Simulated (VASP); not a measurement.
# CrAuS2 (R3m) in VASP: single point with r2SCAN

Aim: the single point of CrAuS2 with r2SCAN.

Everything below comes from runs of VASP 6.6.1. Logs are shortened: lines on timing, memory, paths and dates and some standing lists are left out, and cuts for length are marked.

## Step 1: The crystal as given

It takes space group R3m (No. 160, trigonal). Conventional cell: a = 3.482 Å, b = 3.482 Å, c = 21.463 Å, α = 90.00°, β = 90.00°, γ = 120.00°. Cr (site symmetry 3m) has 6 S at 2.37 to 2.38 Å as nearest neighbours. S (site symmetry 3m) is surrounded by 1 Au at 2.31 Å and 3 Cr at 2.38 Å. S (site symmetry 3m) is surrounded by 1 Au at 2.31 Å and 3 Cr at 2.37 Å. Around Au (site symmetry 3m) lie 2 S at 2.31 Å.

## Step 2: Single point, r2SCAN, collinear spin, typed start

Input file POSCAR:

```
CrAuS2
1.0
   -1.7411500000      3.0157602630      0.0000000000
   -5.2234500000     -3.0157602630      0.0000000000
    1.7411500000      1.0052534210      7.1543333330
Cr S Au
2 4 2
Direct
    0.5000000000      0.8332666670      0.9998000010
    0.0000000000      0.3332666670      0.9998000010
    0.5000000000      0.4403000000      0.8209000000
    0.0000000000      0.9403000000      0.8209000000
    0.5000000000      0.2253000000      0.1759000000
    0.0000000000      0.7253000000      0.1759000000
    0.5000000000      0.3327000000      0.4981000000
    0.0000000000      0.8327000000      0.4981000000
```

Input file INCAR.step1:

```
  ALGO = Normal
  EDIFF = 1E-4
  ENCUT = 520
  GGA = PE
  ISMEAR = -1
  ISPIN = 2
  KPAR = 4
  LASPH = True
  LCHARG = False
  LMAXMIX = 4
  LREAL = False
  LWAVE = True
  MAGMOM = 3 -3 0 0 0 0 0 0
  NBANDS = 49
  NELM = 150
  PREC = Accurate
  SIGMA = 0.05
```

Input file INCAR.step2:

```
  ALGO = Normal
  EDIFF = 1E-6
  ENCUT = 520
  ISIF = 2
  ISMEAR = -1
  ISPIN = 2
  ISTART = 1
  KPAR = 4
  LASPH = True
  LCHARG = False
  LMAXMIX = 4
  LMIXTAU = True
  LORBIT = 11
  LREAL = False
  LWAVE = False
  MAGMOM = 3 -3 0 0 0 0 0 0
  METAGGA = R2SCAN
  NBANDS = 49
  NELM = 150
  PREC = Accurate
  SIGMA = 0.05
```

Input file KPOINTS:

```
k-points
0
Gamma
  7 5 4
```

Potentials or basis: VASP PAW PBE potentials, release 64 (Cr_pv, S, Au).

Launch:

```console
$ cat potpaw_PBE.64/Cr_pv/POTCAR potpaw_PBE.64/S/POTCAR potpaw_PBE.64/Au/POTCAR > POTCAR
$ cp INCAR.step1 INCAR
$ mpirun -np 4 vasp_std > vasp.out
$ cp INCAR.step2 INCAR
$ mpirun -np 4 vasp_std > vasp.out
```

OUTCAR:

```text
EDIFF = 1E-6
   ENCUT = 520
   ISIF = 2
   ISMEAR = -1
   ISPIN = 2
   ISTART = 1
   LASPH = True
   LORBIT = 11
   LREAL = False
   METAGGA = R2SCAN
   NELM = 150
   PREC = Accurate

 ion  position               nearest neighbor table
   1  0.500  0.833  1.000-   6 2.37   5 2.37   6 2.37   4 2.38   3 2.38   4 2.38
   2  0.000  0.333  1.000-   5 2.37   6 2.37   5 2.37   3 2.38   4 2.38   3 2.38
   3  0.500  0.440  0.821-   7 2.31   2 2.38   1 2.38   2 2.38
   4  0.000  0.940  0.821-   8 2.31   1 2.38   2 2.38   1 2.38
   5  0.500  0.225  0.176-   7 2.31   2 2.37   1 2.37   2 2.37
   6  0.000  0.725  0.176-   8 2.31   1 2.37   1 2.37   2 2.37
   7  0.500  0.333  0.498-   5 2.31   3 2.31   8 3.48   8 3.48   8 3.48   8 3.48
   8  0.000  0.833  0.498-   6 2.31   4 2.31   7 3.48   7 3.48   7 3.48   7 3.48

  LATTYP: Found a simple monoclinic cell.
 ALAT       =     6.0315205269
 B/A-ratio  =     0.5773502691
 C/A-ratio  =     1.2321041901
 COS(beta)  =    -0.2705398910

  Lattice vectors:

 A1 = (  -5.2234500000,  -3.0157602630,   0.0000000000)
 A2 = (   1.7411500000,  -3.0157602630,   0.0000000000)
 A3 = (   1.7411500000,   1.0052534210,   7.1543333330)

Analysis of symmetry for initial positions (statically):
=====================================================================
 Subroutine PRICEL returns following result:

  LATTYP: Found a trigonal (rhomboedric) cell.
 ALAT       =     7.4314617137
 COS(alpha) =     0.8902122511
[... 12 lines left out ...]
 Subroutine GETGRP returns: Found  2 space group operations
 (whereof  2 operations were pure point group operations)
 out of a pool of  4 trial point group operations.

The static configuration has the point symmetry C_1h.

Analysis of symmetry for dynamics (positions and initial velocities):
=====================================================================
 Subroutine PRICEL returns following result:

  LATTYP: Found a trigonal (rhomboedric) cell.
 ALAT       =     7.4314617137
 COS(alpha) =     0.8902122511
[... 12 lines left out ...]
 Subroutine GETGRP returns: Found  2 space group operations
 (whereof  2 operations were pure point group operations)
 out of a pool of  4 trial point group operations.

The dynamic configuration has the point symmetry C_1h.

Analysis of structural, dynamic, and magnetic symmetry:
=====================================================================
 Subroutine PRICEL returns following result:

  LATTYP: Found a trigonal (rhomboedric) cell.
 ALAT       =     7.4314617137
 COS(alpha) =     0.8902122511
[... 12 lines left out ...]
 Subroutine GETGRP returns: Found  2 space group operations
 (whereof  2 operations were pure point group operations)
 out of a pool of  4 trial point group operations.

The overall configuration has the point symmetry C_1h.

 Subroutine INISYM returns: Found  2 space group operations
 (whereof  2 operations are pure point group operations),
 and found     2 'primitive' translations

----------------------------------------------------------------------------------------

                                     Primitive cell

  volume of cell :      75.1332

  direct lattice vectors                    reciprocal lattice vectors
    -1.741150000  1.005253421  7.154333333    -0.287166528  0.165795672  0.046591809
     0.000000000 -2.010506842  7.154333333     0.000000000 -0.331591344  0.046591809
     1.741150000  1.005253421  7.154333333     0.287166528  0.165795672  0.046591809

  length of vectors
     7.431461714  7.431461714  7.431461714     0.334848647  0.334848647  0.334848647

  position of ions in fractional coordinates (direct lattice)
     0.333266667  0.333266667  0.333266667
     0.940300000  0.940300000  0.940300000
     0.725300000  0.725300000  0.725300000
     0.832700000  0.832700000  0.832700000

  ion indices of the primitive-cell ions
   primitive index   ion index
                 1           1
                 2           3
                 3           5
[... 31 lines left out ...]
  0.142857  0.000000  0.000000      2.000000
  0.285714 -0.000000  0.000000      2.000000
  0.428571  0.000000 -0.000000      2.000000
 -0.000000  0.200000  0.000000      2.000000
  0.142857  0.200000  0.000000      4.000000
[... 16 lines left out ...]
  0.285714  0.400000  0.250000      4.000000
  0.428571  0.400000  0.250000      4.000000
 [... further k-points ...]
   k-points           NKPTS =     44   k-points in BZ     NKDIM =     44   number of bands    NBANDS=     49
   number of dos      NEDOS =    301   number of ions     NIONS =      8
   total plane-waves  NPLWV =  75264
   dimension x,y,z NGX =    28 NGY =   48 NGZ =   56
   dimension x,y,z NGXF=    56 NGYF=   96 NGZF=  112
   ions per type =               2   4   2
   NGX,Y,Z   is equivalent  to a cutoff of  13.37, 13.23, 12.53 a.u.
   NGXF,Y,Z  is equivalent  to a cutoff of  26.73, 26.46, 25.06 a.u.
 SYSTEM =  unknown system
   PREC   = accura    normal or accurate (medium, high low for compatibility)
   ISTART =      1    job   : 0-new  1-cont  2-samecut
   ICHARG =      0    charge: 1-file 2-atom 10-const
   ISPIN  =      2    spin polarized calculation?
   LNONCOLLINEAR =      F non collinear calculations
   LSORBIT =      F    spin-orbit coupling
   LASPH  =      T    aspherical Exc in radial PAW
   ENCUT  =  520.0 eV  38.22 Ry    6.18 a.u.   6.47 11.21 13.82*2*pi/ulx,y,z
   NELM   =    150;   NELMIN=  2; NELMDL=  0     # of ELM steps
   EDIFF  = 0.1E-05   stopping-criterion for ELM
   LREAL  =      F    real-space projection
[... 7 lines left out ...]
   TEBEG  =    0.0;   TEEND  =   0.0 temperature during run
   PSTRESS=    0.0 pullay stress
   NELECT =      70.0000    total number of electrons
   NUPDOWN=      -1.0000    fix difference up-down
   EMIN   =  10.00;   EMAX   =-10.00  energy-range for DOS
   EFERMI =   0.00;   METHOD = LEGACY
   ISMEAR =    -1;   SIGMA  =   0.05  broadening in eV -4-tet -1-fermi 0-gaus
   EFERMI_NEDOS =   21; number of points for ismear=-14 and -15
   IALGO  =     38    algorithm
   IMIX   =      4    mixing-type and parameters
     AMIX     =   0.40;   BMIX     =  1.00
     AMIX_MAG =   1.60;   BMIX_MAG =  1.00
  volume/ion in A,a.u.               =      18.78       126.76
  Fermi-wavevector in a.u.,A,eV,Ry     =   1.269074  2.398201 21.912831  1.610548
  Thomas-Fermi vector in A             =   2.402134
   LORBIT       =     11    0 simple, 1 ext, 2 COOP (PROOUT), +10 PAW based schemes
   METAGGA = R2SCAN    functional components
   LHFCALC =     F    Hartree Fock is set to
   AEXX    =    0.0000 exact exchange contribution
   IVDW    =     0    specifies the selected vdW correction
   LEPSILON=     F    determine dielectric tensor
   LRPA    =     F    only Hartree local field effects (RPA)
 spin polarized calculation
  energy-cutoff  :      520.00
  volume of cell :      150.27
 maximum number of plane-waves:      4073
 NGX is ok and might be reduce to    28
   NGX = 13   NGY = 23   NGZ = 27

 number of electron      70.0000001 magnetization       0.0000000

 number of electron      70.0000001 magnetization      -0.0000000

 Free energy of the ion-electron system (eV)
  ---------------------------------------------------
  ext. energy  EPLUGINS =         0.00000000
  ---------------------------------------------------
  free energy    TOTEN  =      -169.31557287 eV

  energy without entropy =     -169.31557219  energy(sigma->0) =     -169.31557253

 E-fermi :   6.1094     XC(G=0): -11.1768

 val. band max:        5.5549272224   @ k =   0.0000   0.0000   0.5000
 cond. band min:       6.6877981738   @ k =  -0.0000   0.2000   0.0000
 fundamental gap:      1.1328709514
 Fermi energy:         6.1094046059

 spin component 1

 k-point     1 :       0.0000    0.0000    0.0000
  band No.  band energies     occupation
      1     -40.4768      1.00000
      2     -40.4319      1.00000
      3     -40.4128      1.00000
      4     -36.7875      1.00000
      5     -36.7289      1.00000
      6     -36.7207      1.00000
[... 1189 lines left out ...]
     46      10.7760      0.00000
     47      11.4001      0.00000

 [... further k-points ...]

 spin component 2

 k-point     1 :       0.0000    0.0000    0.0000
  band No.  band energies     occupation
      1     -40.4768      1.00000
      2     -40.4319      1.00000
      3     -40.4128      1.00000
      4     -36.7875      1.00000
      5     -36.7289      1.00000
      6     -36.7207      1.00000
[... 1189 lines left out ...]
     46      10.7760      0.00000
     47      11.4001      0.00000

 [... further k-points ...]

 [bands above 47 left out]

------------------------ aborting loop because EDIFF is reached ----------------------------------------

  FORCE on cell =-STRESS in cart. coord.  units (eV):
  Direction    XX          YY          ZZ          XY          YZ          ZX
  --------------------------------------------------------------------------------------
  -------------------------------------------------------------------------------------
  Total        1.2223647      1.6853435      0.3945779     -0.4009514     -0.1519725     -0.2632673
  in kB       13.0331448     17.9695350      4.2070836     -4.2750393     -1.6203674     -2.8070187
  external PRESSURE =      11.7365878 kB  Pullay stress =       0.0000000 kB

 VOLUME and BASIS-vectors are now :
 -----------------------------------------------------------------------------
  energy-cutoff  :      520.00
  volume of cell :      150.27
      direct lattice vectors                 reciprocal lattice vectors
    -1.741150000  3.015760263  0.000000000    -0.143583264  0.248693508  0.000000000
    -5.223450000 -3.015760263  0.000000000    -0.143583264 -0.082897836  0.046591809
     1.741150000  1.005253421  7.154333333     0.000000000  0.000000000  0.139775427

 POSITION                                       TOTAL-FORCE (eV/Angst)
 -----------------------------------------------------------------------------------
     -3.48230      0.00000      7.15290         0.004115      0.002376     -0.158852
      0.00000      0.00000      7.15290         0.004115      0.002376     -0.158852
     -1.74115      1.00525      5.87299         0.030789      0.017776     -0.266477
     -3.48230     -2.01051      5.87299         0.030789      0.017776     -0.266477
     -1.74115      1.00525      1.25845        -0.034351     -0.019833      0.381458
     -3.48230     -2.01051      1.25845        -0.034351     -0.019833      0.381458
     -1.74115      1.00525      3.56357        -0.000552     -0.000319      0.043871
     -3.48230     -2.01051      3.56357        -0.000552     -0.000319      0.043871
 -----------------------------------------------------------------------------------
    total drift:                               -0.002695     -0.001556      0.000738

  FREE ENERGIE OF THE ION-ELECTRON SYSTEM (eV)
  ---------------------------------------------------
  free  energy   TOTEN  =      -169.3155728727 eV

  energy  without entropy=     -169.3155721947  energy(sigma->0) =     -169.31557253

 total charge

# of ion       s       p       d       tot
------------------------------------------
    1        0.425   6.305   4.060  10.791
    2        0.425   6.305   4.060  10.791
    3        1.310   2.454   0.000   3.764
    4        1.310   2.454   0.000   3.764
    5        1.310   2.458   0.000   3.769
    6        1.310   2.458   0.000   3.769
    7        0.626   0.275   8.785   9.686
    8        0.626   0.275   8.785   9.686
--------------------------------------------------
tot          7.343  22.984  25.691  56.018

 magnetization (x)

# of ion       s       p       d       tot
------------------------------------------
    1        0.029   0.031   2.785   2.845
    2       -0.029  -0.031  -2.785  -2.845
    3        0.002   0.018   0.000   0.020
    4       -0.002  -0.018   0.000  -0.020
    5        0.002   0.019   0.000   0.021
    6       -0.002  -0.019   0.000  -0.021
    7       -0.005  -0.003   0.010   0.002
    8        0.005   0.003  -0.010  -0.002
--------------------------------------------------
tot          0.000   0.000   0.000   0.000
```

Run time: 5.2 min. Hardware: 4 MPI ranks of Intel Xeon 6975P-C (Granite Rapids), shared host; peak memory 0.66 GiB.

What came out:

```yaml
Free_energy: -169.3156 eV
Pressure: 1.2 GPa
Largest_force: 0.384 eV/Å
Band_gap_on_the_k_mesh: 1.13 eV
Net_moment: 0.00 μB per cell
Site_moments: Cr +2.85, -2.85; S +0.02, -0.02; Au +0.00, -0.00 μB
Valence_electrons_inside_the_program's_atomic_spheres: Cr 10.79; S 3.76, 3.77; Au 9.69
```

Forces on the atoms (eV/Å):
```
Cr   0.004  0.002 -0.159
Cr   0.004  0.002 -0.159
S    0.031  0.018 -0.266
S    0.031  0.018 -0.266
S   -0.034 -0.020  0.381
S   -0.034 -0.020  0.381
Au  -0.001  0.000  0.044
Au  -0.001  0.000  0.044
```

Caveat: the PAW data sets were made with another functional, which shifts forces and pressure a little; spin-orbit coupling is left out, which moves the levels of the heavy elements; an odd mesh through Γ misses points on the zone boundary, where band edges often lie.
